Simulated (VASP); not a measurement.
# CsZn4P3 (P4/mmm) in VASP: single point with r2SCAN

Aim: the single point of CsZn4P3 with r2SCAN.

Everything below comes from runs of VASP 6.6.1. Logs are shortened: lines on timing, memory, paths and dates and some standing lists are left out, and cuts for length are marked.

## (1) The cell of the first run

Symmetry: P4/mmm, No. 123, tetragonal system. The conventional cell has a = 3.976 Å, b = 3.976 Å, c = 10.200 Å, α = 90.00°, β = 90.00°, γ = 90.00°. Cs (site symmetry 4/mmm) has 8 P at 3.59 Å and 4 Cs at 3.98 Å and 8 Zn at 4.05 Å within 4.7 Å. Within 3.2 Å of Zn (site symmetry 2mm) lie 4 P at 2.37 to 2.53 Å and 5 Zn at 2.81 to 3.14 Å. Within 3.1 Å of P (site symmetry 4mm) lie 4 Zn at 2.37 Å. P (site symmetry 4/mmm) has 8 Zn at 2.53 Å within 3.3 Å.

## (2) Single point, r2SCAN

POSCAR

```
CsZn4P3
1.0
    3.9759643600      0.0000000000      0.0000000000
    0.0000000000      3.9759643600      0.0000000000
    0.0000000000      0.0000000000     10.2004504600
Cs Zn P
1 4 3
Direct
    0.0000000000      0.0000000000      0.5000000000
    0.0000000000      0.5000000000      0.1538086153
    0.5000000000      0.0000000000      0.1538086153
    0.0000000000      0.5000000000      0.8461913847
    0.5000000000      0.0000000000      0.8461913847
    0.5000000000      0.5000000000      0.2803903734
    0.5000000000      0.5000000000      0.7196096266
    0.0000000000      0.0000000000      0.0000000000
```

INCAR.step1

```
ALGO = Normal ; EDIFF = 1E-4
ENCUT = 520 ; GGA = PE
ISMEAR = -1 ; LASPH = T
LCHARG = F ; LREAL = F
LWAVE = T ; NBANDS = 46
NELM = 100 ; PREC = Accurate
SIGMA = 0.02
```

INCAR.step2

```
ALGO = Normal ; EDIFF = 1E-7
ENCUT = 520 ; ISIF = 2
ISMEAR = -1 ; ISTART = 1
LASPH = T ; LCHARG = T
LELF = T ; LMIXTAU = T
LREAL = F ; LVHAR = T
LWAVE = F ; METAGGA = R2SCAN
NBANDS = 46 ; NELM = 100
PREC = Accurate ; SIGMA = 0.02
```

KPOINTS

```
k-points
0
Gamma
  8 8 4
```

Potentials or basis: VASP PAW PBE potentials, release 64 (Cs_sv, Zn, P).

Started as:

```
$ cat potpaw_PBE.64/Cs_sv/POTCAR potpaw_PBE.64/Zn/POTCAR potpaw_PBE.64/P/POTCAR > POTCAR
$ cp INCAR.step1 INCAR
$ mpirun -np 1 vasp_std > vasp.out
$ cp INCAR.step2 INCAR
$ mpirun -np 1 vasp_std > vasp.out
```

OUTCAR:

```text
EDIFF = 1E-7
   ENCUT = 520
   ISIF = 2
   ISMEAR = -1
   ISTART = 1
   LASPH = T
   LREAL = F
   METAGGA = R2SCAN
   NELM = 100
   PREC = Accurate

 ion  position               nearest neighbor table
   1  0.000  0.000  0.500-
   2  0.000  0.500  0.154-   6 2.37   6 2.37   8 2.53   8 2.53   3 2.81   3 2.81   3 2.81   3 2.81

   3  0.500  0.000  0.154-   6 2.37   6 2.37   8 2.53   8 2.53   2 2.81   2 2.81   2 2.81   2 2.81

   4  0.000  0.500  0.846-   7 2.37   7 2.37   8 2.53   8 2.53   5 2.81   5 2.81   5 2.81   5 2.81

   5  0.500  0.000  0.846-   7 2.37   7 2.37   8 2.53   8 2.53   4 2.81   4 2.81   4 2.81   4 2.81

   6  0.500  0.500  0.280-   2 2.37   3 2.37   3 2.37   2 2.37
   7  0.500  0.500  0.720-   4 2.37   5 2.37   5 2.37   4 2.37
   8  0.000  0.000  0.000-   2 2.53   3 2.53   4 2.53   5 2.53   2 2.53   4 2.53   3 2.53   5 2.53

  LATTYP: Found a simple tetragonal cell.
 ALAT       =     3.9759643600
 C/A-ratio  =     2.5655286457

  Lattice vectors:

 A1 = (   3.9759643600,   0.0000000000,   0.0000000000)
 A2 = (   0.0000000000,   3.9759643600,   0.0000000000)
 A3 = (   0.0000000000,   0.0000000000,  10.2004504600)

Analysis of symmetry for initial positions (statically):
=====================================================================
 Subroutine PRICEL returns:
 Original cell was already a primitive cell.

 Routine SETGRP: Setting up the symmetry group for a
 simple tetragonal supercell.

 Subroutine GETGRP returns: Found 16 space group operations
 (whereof 16 operations were pure point group operations)
 out of a pool of 16 trial point group operations.

The static configuration has the point symmetry D_4h.

Analysis of symmetry for dynamics (positions and initial velocities):
=====================================================================
 Subroutine PRICEL returns:
 Original cell was already a primitive cell.

 Routine SETGRP: Setting up the symmetry group for a
 simple tetragonal supercell.

 Subroutine GETGRP returns: Found 16 space group operations
 (whereof 16 operations were pure point group operations)
 out of a pool of 16 trial point group operations.

The dynamic configuration has the point symmetry D_4h.

 Subroutine INISYM returns: Found 16 space group operations
 (whereof 16 operations are pure point group operations),
[... 109 lines left out ...]
   LREAL  =      F    real-space projection
   EDIFFG = 0.1E-05   stopping-criterion for IOM
   NSW    =      0    number of steps for IOM
   IBRION =     -1    ionic relax: 0-MD 1-quasi-New 2-CG
   NFREE  =      0    steps in history (QN), initial steepest desc. (CG)
   ISIF   =      2    stress and relaxation
   ISYM   =      2    0-nonsym 1-usesym 2-fastsym
   POTIM  = 0.5000    time-step for ionic-motion
   TEBEG  =    0.0;   TEEND  =   0.0 temperature during run
   PSTRESS=    0.0 pullay stress
   NELECT =      72.0000    total number of electrons
   NUPDOWN=      -1.0000    fix difference up-down
   EMIN   =  10.00;   EMAX   =-10.00  energy-range for DOS
   EFERMI =   0.00;   METHOD = LEGACY
   ISMEAR =    -1;   SIGMA  =   0.02  broadening in eV -4-tet -1-fermi 0-gaus
   EFERMI_NEDOS =   21; number of points for ismear=-14 and -15
   IALGO  =     38    algorithm
   IMIX   =      4    mixing-type and parameters
     AMIX     =   0.40;   BMIX     =  1.00
     AMIX_MAG =   1.60;   BMIX_MAG =  1.00
  volume/ion in A,a.u.               =      20.16       136.02
  Fermi-wavevector in a.u.,A,eV,Ry     =   1.251270  2.364557 21.302310  1.565676
  Thomas-Fermi vector in A             =   2.385225
   LORBIT       =      0    0 simple, 1 ext, 2 COOP (PROOUT), +10 PAW based schemes
   METAGGA = R2SCAN    functional components
   LHFCALC =     F    Hartree Fock is set to
   AEXX    =    0.0000 exact exchange contribution
   IVDW    =     0    specifies the selected vdW correction
   LEPSILON=     F    determine dielectric tensor
   LRPA    =     F    only Hartree local field effects (RPA)
 non-spin polarized calculation
  energy-cutoff  :      520.00
  volume of cell :      161.25
 maximum number of plane-waves:      4406
 NGX is ok and might be reduce to    30
   NGX = 15   NGY = 15   NGZ = 37

 number of electron      72.0000099 magnetization

 Free energy of the ion-electron system (eV)
  ---------------------------------------------------
  ext. energy  EPLUGINS =         0.00000000
  ---------------------------------------------------
  free energy    TOTEN  =       -90.75227568 eV

  energy without entropy =      -90.75227562  energy(sigma->0) =      -90.75227565

 E-fermi :   3.9416     XC(G=0): -10.6567

 val. band max:        3.6980801055   @ k =   0.0000   0.0000   0.0000
 cond. band min:       4.1809712064   @ k =   0.0000   0.0000   0.0000
 fundamental gap:      0.4828911010
 Fermi energy:         3.9416073119

 k-point     1 :       0.0000    0.0000    0.0000
  band No.  band energies     occupation
      1     -18.9654      2.00000
      2      -9.3516      2.00000
      3      -8.3583      2.00000
      4      -7.4356      2.00000
      5      -5.4490      2.00000
      6      -4.9649      2.00000
[... 1165 lines left out ...]
     45       9.5025      0.00000
     46       9.6530      0.00000

 [... further k-points ...]

------------------------ aborting loop because EDIFF is reached ----------------------------------------

  FORCE on cell =-STRESS in cart. coord.  units (eV):
  Direction    XX          YY          ZZ          XY          YZ          ZX
  --------------------------------------------------------------------------------------
  -------------------------------------------------------------------------------------
  Total        3.5977273      3.5977273      2.6032779      0.0000000      0.0000000     -0.0000000
  in kB       35.7465811     35.7465811     25.8658523      0.0000000      0.0000000     -0.0000000
  external PRESSURE =      32.4530048 kB  Pullay stress =       0.0000000 kB

 VOLUME and BASIS-vectors are now :
 -----------------------------------------------------------------------------
  energy-cutoff  :      520.00
  volume of cell :      161.25
      direct lattice vectors                 reciprocal lattice vectors
     3.975964360  0.000000000  0.000000000     0.251511309  0.000000000  0.000000000
     0.000000000  3.975964360  0.000000000     0.000000000  0.251511309  0.000000000
     0.000000000  0.000000000 10.200450460     0.000000000  0.000000000  0.098034886

 POSITION                                       TOTAL-FORCE (eV/Angst)
 -----------------------------------------------------------------------------------
      0.00000      0.00000      5.10023        -0.000000     -0.000000     -0.000000
      0.00000      1.98798      1.56892         0.000000      0.000000      0.017912
      1.98798      0.00000      1.56892         0.000000     -0.000000      0.017912
      0.00000      1.98798      8.63153        -0.000000      0.000000     -0.017912
      1.98798      0.00000      8.63153        -0.000000      0.000000     -0.017912
      1.98798      1.98798      2.86011         0.000000     -0.000000     -0.026918
      1.98798      1.98798      7.34034        -0.000000      0.000000      0.026918
      0.00000      0.00000      0.00000        -0.000000     -0.000000     -0.000000
 -----------------------------------------------------------------------------------
    total drift:                                0.000000     -0.000000     -0.000000

  FREE ENERGIE OF THE ION-ELECTRON SYSTEM (eV)
  ---------------------------------------------------
  free  energy   TOTEN  =       -90.7522756807 eV

  energy  without entropy=      -90.7522756242  energy(sigma->0) =      -90.75227565
```

Wall time 26 min (1 thread of Intel Xeon 8481C, shared host); peak memory 0.47 GiB.

What came out:

- Free energy: -90.7523 eV
- Pressure: 3.2 GPa
- Largest force: 0.027 eV/Å
- Band gap on the k mesh: 0.48 eV

Forces in eV/Å, atoms in the order of the input:
```
Cs   0.000  0.000  0.000
Zn   0.000  0.000  0.018
Zn   0.000  0.000  0.018
Zn   0.000  0.000 -0.018
Zn   0.000  0.000 -0.018
P    0.000  0.000 -0.027
P    0.000  0.000  0.027
P    0.000  0.000  0.000
```

Stress tensor (GPa, compression positive):
```
3.57 0.00 0.00
0.00 3.57 0.00
0.00 0.00 2.59
```

Caveat: the cell stands under pressure; semilocal functionals underestimate gaps, and a narrow one can read as zero; the PAW data sets were made with another functional, which shifts forces and pressure a little; spin-orbit coupling is left out, which moves the levels of the heavy elements. A k mesh can miss the band edges.
